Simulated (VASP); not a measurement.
# LuP (Fm-3m) in VASP: further runs, part 2 of 2

VASP 6.6.1. Earlier steps stand in the parts before.

## Step 3: Relaxation of cell and atoms, PBEsol, target pressure 2 GPa, at which the enthalpy is minimised

The input, INCAR:

```
PREC = Accurate ; ENCUT = 600
EDIFF = 1E-6 ; ISMEAR = -1
SIGMA = 0.05 ; LREAL = False
LASPH = True ; NELM = 60
ALGO = Normal ; ISIF = 3
LWAVE = False ; LCHARG = False
GGA = PS ; IBRION = 2
NSW = 100 ; EDIFFG = -0.002
PSTRESS = 20.0
```

The input, KPOINTS:

```
regular mesh
0
Gamma
  16 16 16
```

The input, POSCAR:

```
LuP
1.0
    0.0000000000      2.7236806390      2.7236806390
    2.7236806390      0.0000000000      2.7236806390
    2.7236806390      2.7236806390      0.0000000000
Lu P
1 1
Direct
    0.0000000000      0.0000000000      0.0000000000
    0.5000000000      0.5000000000      0.5000000000
```

Potentials or basis: VASP PAW PBE potentials, release 64 (Lu, P).

Started as:

```sh
$ cat potpaw_PBE.64/Lu/POTCAR potpaw_PBE.64/P/POTCAR > POTCAR
$ mpirun -np 1 vasp_std > vasp.out
```

OUTCAR:

```text
PREC = Accurate
   ENCUT = 600
   EDIFF = 1E-6
   ISMEAR = -1
   LREAL = False
   LASPH = True
   NELM = 60
   ISIF = 3
   GGA = PS
   IBRION = 2
   NSW = 100
   EDIFFG = -0.002
   PSTRESS = 20.0

 ion  position               nearest neighbor table
   1  0.000  0.000  0.000-   2 2.72   2 2.72   2 2.72   2 2.72   2 2.72   2 2.72
   2  0.500  0.500  0.500-   1 2.72   1 2.72   1 2.72   1 2.72   1 2.72   1 2.72

  LATTYP: Found a face centered cubic cell.
 ALAT       =     5.4473612780

  Lattice vectors:

 A1 = (   0.0000000000,   2.7236806390,   2.7236806390)
 A2 = (   2.7236806390,   0.0000000000,   2.7236806390)
 A3 = (   2.7236806390,   2.7236806390,   0.0000000000)

Analysis of symmetry for initial positions (statically):
=====================================================================
 Subroutine PRICEL returns:
 Original cell was already a primitive cell.

 Routine SETGRP: Setting up the symmetry group for a
 face centered cubic supercell.

 Subroutine GETGRP returns: Found 48 space group operations
 (whereof 48 operations were pure point group operations)
 out of a pool of 48 trial point group operations.

The static configuration has the point symmetry O_h .

Analysis of symmetry for dynamics (positions and initial velocities):
=====================================================================
 Subroutine PRICEL returns:
 Original cell was already a primitive cell.

 Routine SETGRP: Setting up the symmetry group for a
 face centered cubic supercell.

 Subroutine GETGRP returns: Found 48 space group operations
 (whereof 48 operations were pure point group operations)
 out of a pool of 48 trial point group operations.

The dynamic configuration has the point symmetry O_h .

 Subroutine INISYM returns: Found 48 space group operations
 (whereof 48 operations are pure point group operations),
 and found     1 'primitive' translations

----------------------------------------------------------------------------------------

                                     Primitive cell

  volume of cell :      40.4109

  direct lattice vectors                    reciprocal lattice vectors
     0.000000000  2.723680639  2.723680639    -0.183575120  0.183575120  0.183575120
     2.723680639  0.000000000  2.723680639     0.183575120 -0.183575120  0.183575120
     2.723680639  2.723680639  0.000000000     0.183575120  0.183575120 -0.183575120

  length of vectors
     3.851866099  3.851866099  3.851866099     0.317961435  0.317961435  0.317961435

  position of ions in fractional coordinates (direct lattice)
     0.000000000  0.000000000  0.000000000
     0.500000000  0.500000000  0.500000000

  ion indices of the primitive-cell ions
   primitive index   ion index
                 1           1
                 2           2

----------------------------------------------------------------------------------------

 KPOINTS: regular mesh

Automatic generation of k-mesh.
 Grid dimensions read from file:
 generate k-points for:   16   16   16

 Generating k-lattice:

  Cartesian coordinates                     Fractional coordinates (reciprocal lattice)
    -0.011473445  0.011473445  0.011473445     0.062500000  0.000000000  0.000000000
     0.011473445 -0.011473445  0.011473445     0.000000000  0.062500000  0.000000000
     0.011473445  0.011473445 -0.011473445     0.000000000  0.000000000  0.062500000

  Length of vectors
     0.019872590  0.019872590  0.019872590

  Shift w.r.t. Gamma in fractional coordinates (k-lattice)
     0.000000000  0.000000000  0.000000000

 Subroutine IBZKPT returns following result:
 ===========================================

 Found    145 irreducible k-points:

 Following reciprocal coordinates:
            Coordinates               Weight
  0.000000  0.000000  0.000000      1.000000
  0.062500  0.000000  0.000000      8.000000
  0.125000  0.000000  0.000000      8.000000
  0.187500  0.000000  0.000000      8.000000
  0.250000  0.000000  0.000000      8.000000
  0.312500  0.000000  0.000000      8.000000
[... 16 lines left out ...]
 -0.125000  0.062500  0.000000     24.000000
 -0.062500  0.062500  0.000000     12.000000
 [... further k-points ...]
   k-points           NKPTS =    145   k-points in BZ     NKDIM =    145   number of bands    NBANDS=     19
   number of dos      NEDOS =    301   number of ions     NIONS =      2
   total plane-waves  NPLWV =  32768
   dimension x,y,z NGX =    32 NGY =   32 NGZ =   32
   dimension x,y,z NGXF=    64 NGYF=   64 NGZF=   64
   ions per type =               1   1
   NGX,Y,Z   is equivalent  to a cutoff of  13.81, 13.81, 13.81 a.u.
   NGXF,Y,Z  is equivalent  to a cutoff of  27.62, 27.62, 27.62 a.u.
 SYSTEM =  unknown system
   PREC   = accura    normal or accurate (medium, high low for compatibility)
   ISTART =      0    job   : 0-new  1-cont  2-samecut
   ICHARG =      2    charge: 1-file 2-atom 10-const
   ISPIN  =      1    spin polarized calculation?
   LNONCOLLINEAR =      F non collinear calculations
   LSORBIT =      F    spin-orbit coupling
   LASPH  =      T    aspherical Exc in radial PAW
   ENCUT  =  600.0 eV  44.10 Ry    6.64 a.u.   7.69  7.69  7.69*2*pi/ulx,y,z
   NELM   =     60;   NELMIN=  2; NELMDL= -5     # of ELM steps
   EDIFF  = 0.1E-05   stopping-criterion for ELM
   LREAL  =      F    real-space projection
   EDIFFG = -.2E-02   stopping-criterion for IOM
   NSW    =    100    number of steps for IOM
   IBRION =      2    ionic relax: 0-MD 1-quasi-New 2-CG
   NFREE  =      1    steps in history (QN), initial steepest desc. (CG)
   ISIF   =      3    stress and relaxation
   ISYM   =      2    0-nonsym 1-usesym 2-fastsym
   POTIM  = 0.5000    time-step for ionic-motion
   TEBEG  =    0.0;   TEEND  =   0.0 temperature during run
   PSTRESS=   20.0 pullay stress
   NELECT =      30.0000    total number of electrons
   NUPDOWN=      -1.0000    fix difference up-down
   EMIN   =  10.00;   EMAX   =-10.00  energy-range for DOS
   EFERMI =   0.00;   METHOD = LEGACY
   ISMEAR =    -1;   SIGMA  =   0.05  broadening in eV -4-tet -1-fermi 0-gaus
   EFERMI_NEDOS =   21; number of points for ismear=-14 and -15
   IALGO  =     38    algorithm
   IMIX   =      4    mixing-type and parameters
     AMIX     =   0.40;   BMIX     =  1.00
     AMIX_MAG =   1.60;   BMIX_MAG =  1.00
  volume/ion in A,a.u.               =      20.21       136.35
  Fermi-wavevector in a.u.,A,eV,Ry     =   1.482344  2.801224 29.896686  2.197344
  Thomas-Fermi vector in A             =   2.596142
   LORBIT       =      0    0 simple, 1 ext, 2 COOP (PROOUT), +10 PAW based schemes
   GGA     = PS    functional components
   LHFCALC =     F    Hartree Fock is set to
   AEXX    =    0.0000 exact exchange contribution
   IVDW    =     0    specifies the selected vdW correction
   LEPSILON=     F    determine dielectric tensor
   LRPA    =     F    only Hartree local field effects (RPA)
 conjugate gradient relaxation of ions
 non-spin polarized calculation
  energy-cutoff  :      600.00
  volume of cell :       40.41
 maximum number of plane-waves:      1369
   NGX = 15   NGY = 15   NGZ = 15

--------------------------------------- Ionic step        1  -------------------------------------------

 number of electron      29.9999997 magnetization

 Free energy of the ion-electron system (eV)
  ---------------------------------------------------
  ext. energy  EPLUGINS =         0.00000000
  ---------------------------------------------------
  free energy    TOTEN  =       -13.91281032 eV

  energy without entropy =      -13.91071675  energy(sigma->0) =      -13.91176353

------------------------ aborting loop because EDIFF is reached ----------------------------------------

  FORCE on cell =-STRESS in cart. coord.  units (eV):
  Direction    XX          YY          ZZ          XY          YZ          ZX
  --------------------------------------------------------------------------------------
  -------------------------------------------------------------------------------------
  Total        0.0925562      0.0925562      0.0925562      0.0000000      0.0000000     -0.0000000
  in kB        3.6695882      3.6695882      3.6695882      0.0000000      0.0000000     -0.0000000
  external PRESSURE =     -16.3304118 kB  Pullay stress =      20.0000000 kB
[... 215 lines left out ...]
--------------------------------------- Ionic step        7  -------------------------------------------

 number of electron      29.9999995 magnetization

 Free energy of the ion-electron system (eV)
  ---------------------------------------------------
  ext. energy  EPLUGINS =         0.00000000
  ---------------------------------------------------
  free energy    TOTEN  =       -13.90832013 eV

  energy without entropy =      -13.90617053  energy(sigma->0) =      -13.90724533

 E-fermi :   4.3738     XC(G=0): -11.3794

 val. band max:        4.3452769825   @ k =   0.1250   0.1250   0.0000
 cond. band min:       4.3944583070   @ k =   0.1250   0.0625   0.0000
 fundamental gap:      0.0491813245
 Fermi energy:         4.3737952801

 k-point     1 :       0.0000    0.0000    0.0000
  band No.  band energies     occupation
      1     -51.0755      2.00000
      2     -21.7072      2.00000
      3     -21.7072      2.00000
      4     -21.7072      2.00000
      5      -6.9261      2.00000
      6       0.0241      2.00000
[... 505 lines left out ...]
      6       0.0170      2.00000
[... 11 lines left out ...]
     18       6.4526      0.00000
     19       7.2535      0.00000

 [... further k-points ...]

------------------------ aborting loop because EDIFF is reached ----------------------------------------

  FORCE on cell =-STRESS in cart. coord.  units (eV):
  Direction    XX          YY          ZZ          XY          YZ          ZX
  --------------------------------------------------------------------------------------
  -------------------------------------------------------------------------------------
  Total        0.4930043      0.4930043      0.4930043      0.0000000      0.0000000     -0.0000000
  in kB       19.8505752     19.8505752     19.8505752      0.0000000      0.0000000     -0.0000000
  external PRESSURE =      -0.1494248 kB  Pullay stress =      20.0000000 kB
[... 21 lines left out ...]
  energy  without entropy=      -13.9061705335  energy(sigma->0) =      -13.90724533

  enthalpy is  TOTEN    =       -13.4116047121 eV   P V=        0.4967154140

 reached required accuracy - stopping structural energy minimisation
```

OSZICAR:

```text
N       E                     dE             d eps       ncg     rms          rms(c)
DAV:   1     0.138100261160E+03    0.13810E+03   -0.13774E+04  6919   0.559E+03
DAV:   2    -0.229360373004E+01   -0.14039E+03   -0.13585E+03  5696   0.464E+02
DAV:   3    -0.138062507904E+02   -0.11513E+02   -0.11331E+02  6196   0.989E+01
[... 66 lines left out ...]
DAV:   3    -0.139082755196E+02    0.10352E-03   -0.60055E-04  9230   0.146E-01    0.167E-02
DAV:   4    -0.139082977849E+02   -0.22265E-04   -0.92000E-05 10265   0.144E-01    0.151E-02
DAV:   5    -0.139083174231E+02   -0.19638E-04   -0.28560E-05 10713   0.396E-02    0.670E-03
DAV:   6    -0.139083200245E+02   -0.26014E-05   -0.64968E-06  8979   0.363E-02    0.155E-03
DAV:   7    -0.139083201261E+02   -0.10161E-06   -0.86759E-07  4718   0.748E-03
   7 F= -.13411605E+02 E0= -.13410530E+02  d E =0.334182E-05
```

Run time: 10 min. Hardware: 1 thread of Intel Xeon Platinum 8488C (Sapphire Rapids), shared host; peak memory 0.3 GiB.

Results:

| Item | Value |
| --- | --- |
| Free energy | -13.9083 eV |
| Relaxed volume | 19.90 Å³/atom |
| Relaxed cell | a = 3.832 Å, b = 3.832 Å, c = 3.832 Å, α = 60.00°, β = 60.00°, γ = 60.00° |
| Space group after relaxing (to 0.1 Å) | Fm-3m (No. 225) |
| Energy change on relaxing (the run minimises the enthalpy) | +2.2 meV/atom |
| Ionic steps | 7 |
| Pressure after relaxing | 2.0 GPa |
| Band gap on the k mesh | zero (bands 15 and 16 overlap by 1.42 eV) |

The path:
```
step  energy change (eV)  largest force (eV/Å)  pressure (GPa)  volume (Å³)
   1              0.0000                0.0000            0.37        40.41
   2              0.0141                0.0000            3.31        39.22
   3              0.0046                0.0000            1.97        39.78
   4              0.0047                0.0000            1.95        39.77
   5              0.0088                0.0000            2.67        39.49
   6              0.0050                0.0000            2.06        39.75
   7              0.0045                0.0000            1.99        39.79
```

Final structure:
```xyz
2
Lattice="0.0000 2.7097 2.7097 2.7097 0.0000 2.7097 2.7097 2.7097 0.0000" Properties=species:S:1:pos:R:3 pbc="T T T"
Lu    0.0000    0.0000    0.0000
P     2.7097    2.7097    2.7097
```

Levels at points of the mesh, in eV from the Fermi level:
```tsv
k point	band 12	band 13	band 14	band 15	band 16	band 17	band 18	band 19
(0.00, 0.00, 0.00)	-4.22	0.74	0.74	0.74	1.54	1.54	1.54	2.47
(0.50, 0.00, 0.00)	-4.21	-4.20	-2.23	-2.23	4.16	4.95	4.95	5.04
(0.50, 0.50, 0.00)	-4.23	-3.16	-0.77	-0.67	-0.67	3.55	3.85	6.01
```

Caveat: the cell is relaxed towards a set pressure, so the run minimises the enthalpy, not the energy; the PAW data sets were made with another functional, which shifts forces and pressure a little; spin-orbit coupling is left out, which moves the levels of the heavy elements.

## Step 4: Relaxation of cell and atoms, PBEsol, target pressure 4 GPa, at which the enthalpy is minimised

The input, INCAR:

```
  PREC = Accurate
  ENCUT = 600
  EDIFF = 1E-6
  ISMEAR = -1
  SIGMA = 0.05
  LREAL = F
  LASPH = T
  NELM = 80
  ALGO = Normal
  ISIF = 3
  LWAVE = F
  LCHARG = F
  GGA = PS
  IBRION = 2
  NSW = 100
  EDIFFG = -0.002
  PSTRESS = 40.0
```

KPOINTS is that of step 3.

POSCAR is that of step 3.

Started as:

```sh
$ cat potpaw_PBE.64/Lu/POTCAR potpaw_PBE.64/P/POTCAR > POTCAR
$ mpirun -np 1 vasp_std > vasp.out
```

It took 13 min on 1 thread of Intel Xeon Platinum 8488C (Sapphire Rapids), shared host; peak memory 0.3 GiB.

It converged, with:

```
Free energy                                                : -13.8935 eV
Relaxed volume                                             : 19.50 Å³/atom
Relaxed cell                                               : a = 3.806 Å, b = 3.806 Å, c = 3.806 Å, α = 60.00°, β = 60.00°, γ = 60.00°
Space group after relaxing (to 0.1 Å)                      : Fm-3m (No. 225)
Energy change on relaxing (the run minimises the enthalpy) : +9.7 meV/atom
Ionic steps                                                : 18
Pressure after relaxing                                    : 4.0 GPa
Band gap on the k mesh                                     : zero (bands 15 and 16 overlap by 1.44 eV)
```

The path:
```csv
step,energy change (eV),largest force (eV/Å),pressure (GPa),volume (Å³)
1,0.0000,0.0000,0.37,40.41
2,0.0632,0.0000,7.71,37.79
3,0.0185,0.0000,4.03,39.03
4,0.0178,0.0000,3.95,39.06
5,0.0178,0.0000,3.90,39.06
6,0.0178,0.0000,3.96,39.05
7,0.0178,0.0000,3.88,39.05
8,0.0178,0.0000,3.89,39.05
9,0.0178,0.0000,3.89,39.05
10,0.0178,0.0000,3.90,39.05
11,0.0179,0.0000,3.91,39.05
12,0.0179,0.0000,3.92,39.05
13,0.0179,0.0000,3.96,39.05
14,0.0179,0.0000,3.96,39.05
15,0.0180,0.0000,3.98,39.05
16,0.0182,0.0000,3.95,39.04
17,0.0186,0.0000,3.95,39.02
18,0.0193,0.0000,4.02,39.00
```

Final structure:
```cif
data_structure
_symmetry_space_group_name_H-M 'P 1'
_symmetry_Int_Tables_number 1
_cell_length_a 3.8063
_cell_length_b 3.8063
_cell_length_c 3.8063
_cell_angle_alpha 60.000
_cell_angle_beta 60.000
_cell_angle_gamma 60.000
_cell_volume 39.00
loop_
_atom_site_label
_atom_site_type_symbol
_atom_site_fract_x
_atom_site_fract_y
_atom_site_fract_z
_atom_site_occupancy
Lu1 Lu 0.00000 0.00000 0.00000 1
P1 P 0.50000 0.50000 0.50000 1
```

Levels at points of the mesh, in eV from the Fermi level:
| k point | band 13 | band 14 | band 15 | band 16 | band 17 | band 18 |
| --- | --- | --- | --- | --- | --- | --- |
| (0.00, 0.00, 0.00) | 0.79 | 0.79 | 0.79 | 1.52 | 1.52 | 1.52 |
| (0.50, 0.00, 0.00) | -4.15 | -2.27 | -2.27 | 4.21 | 5.03 | 5.03 |
| (0.50, 0.50, 0.00) | -3.18 | -0.84 | -0.64 | -0.64 | 3.67 | 3.89 |

Caveat: the cell is relaxed towards a set pressure, so the run minimises the enthalpy, not the energy; the PAW data sets were made with another functional, which shifts forces and pressure a little; spin-orbit coupling is left out, which moves the levels of the heavy elements.

## Step 5: Summary

```csv
cell,gap on the mesh (eV),pressure (GPa)
relaxed to 1 GPa,none,1.0
relaxed to 2 GPa,none,2.0
relaxed to 4 GPa,none,4.0
```

Alike in all rows: task relaxation of cell and atoms; level PBEsol; potentials or basis VASP PAW PBE potentials, release 64 (Lu, P); no spin polarisation; k mesh 16 × 16 × 16; cutoff (eV) 600; smearing fermi-dirac 0.05 eV.

Caveats: the cell is relaxed towards a set pressure, so the run minimises the enthalpy, not the energy; the PAW data sets were made with another functional, which shifts forces and pressure a little; spin-orbit coupling is left out, which moves the levels of the heavy elements.

Total energies depend on the potentials used, so only differences within one code and one set of settings carry meaning.

The gap in the log of VASP goes by the Fermi energy; the results here count the filled bands.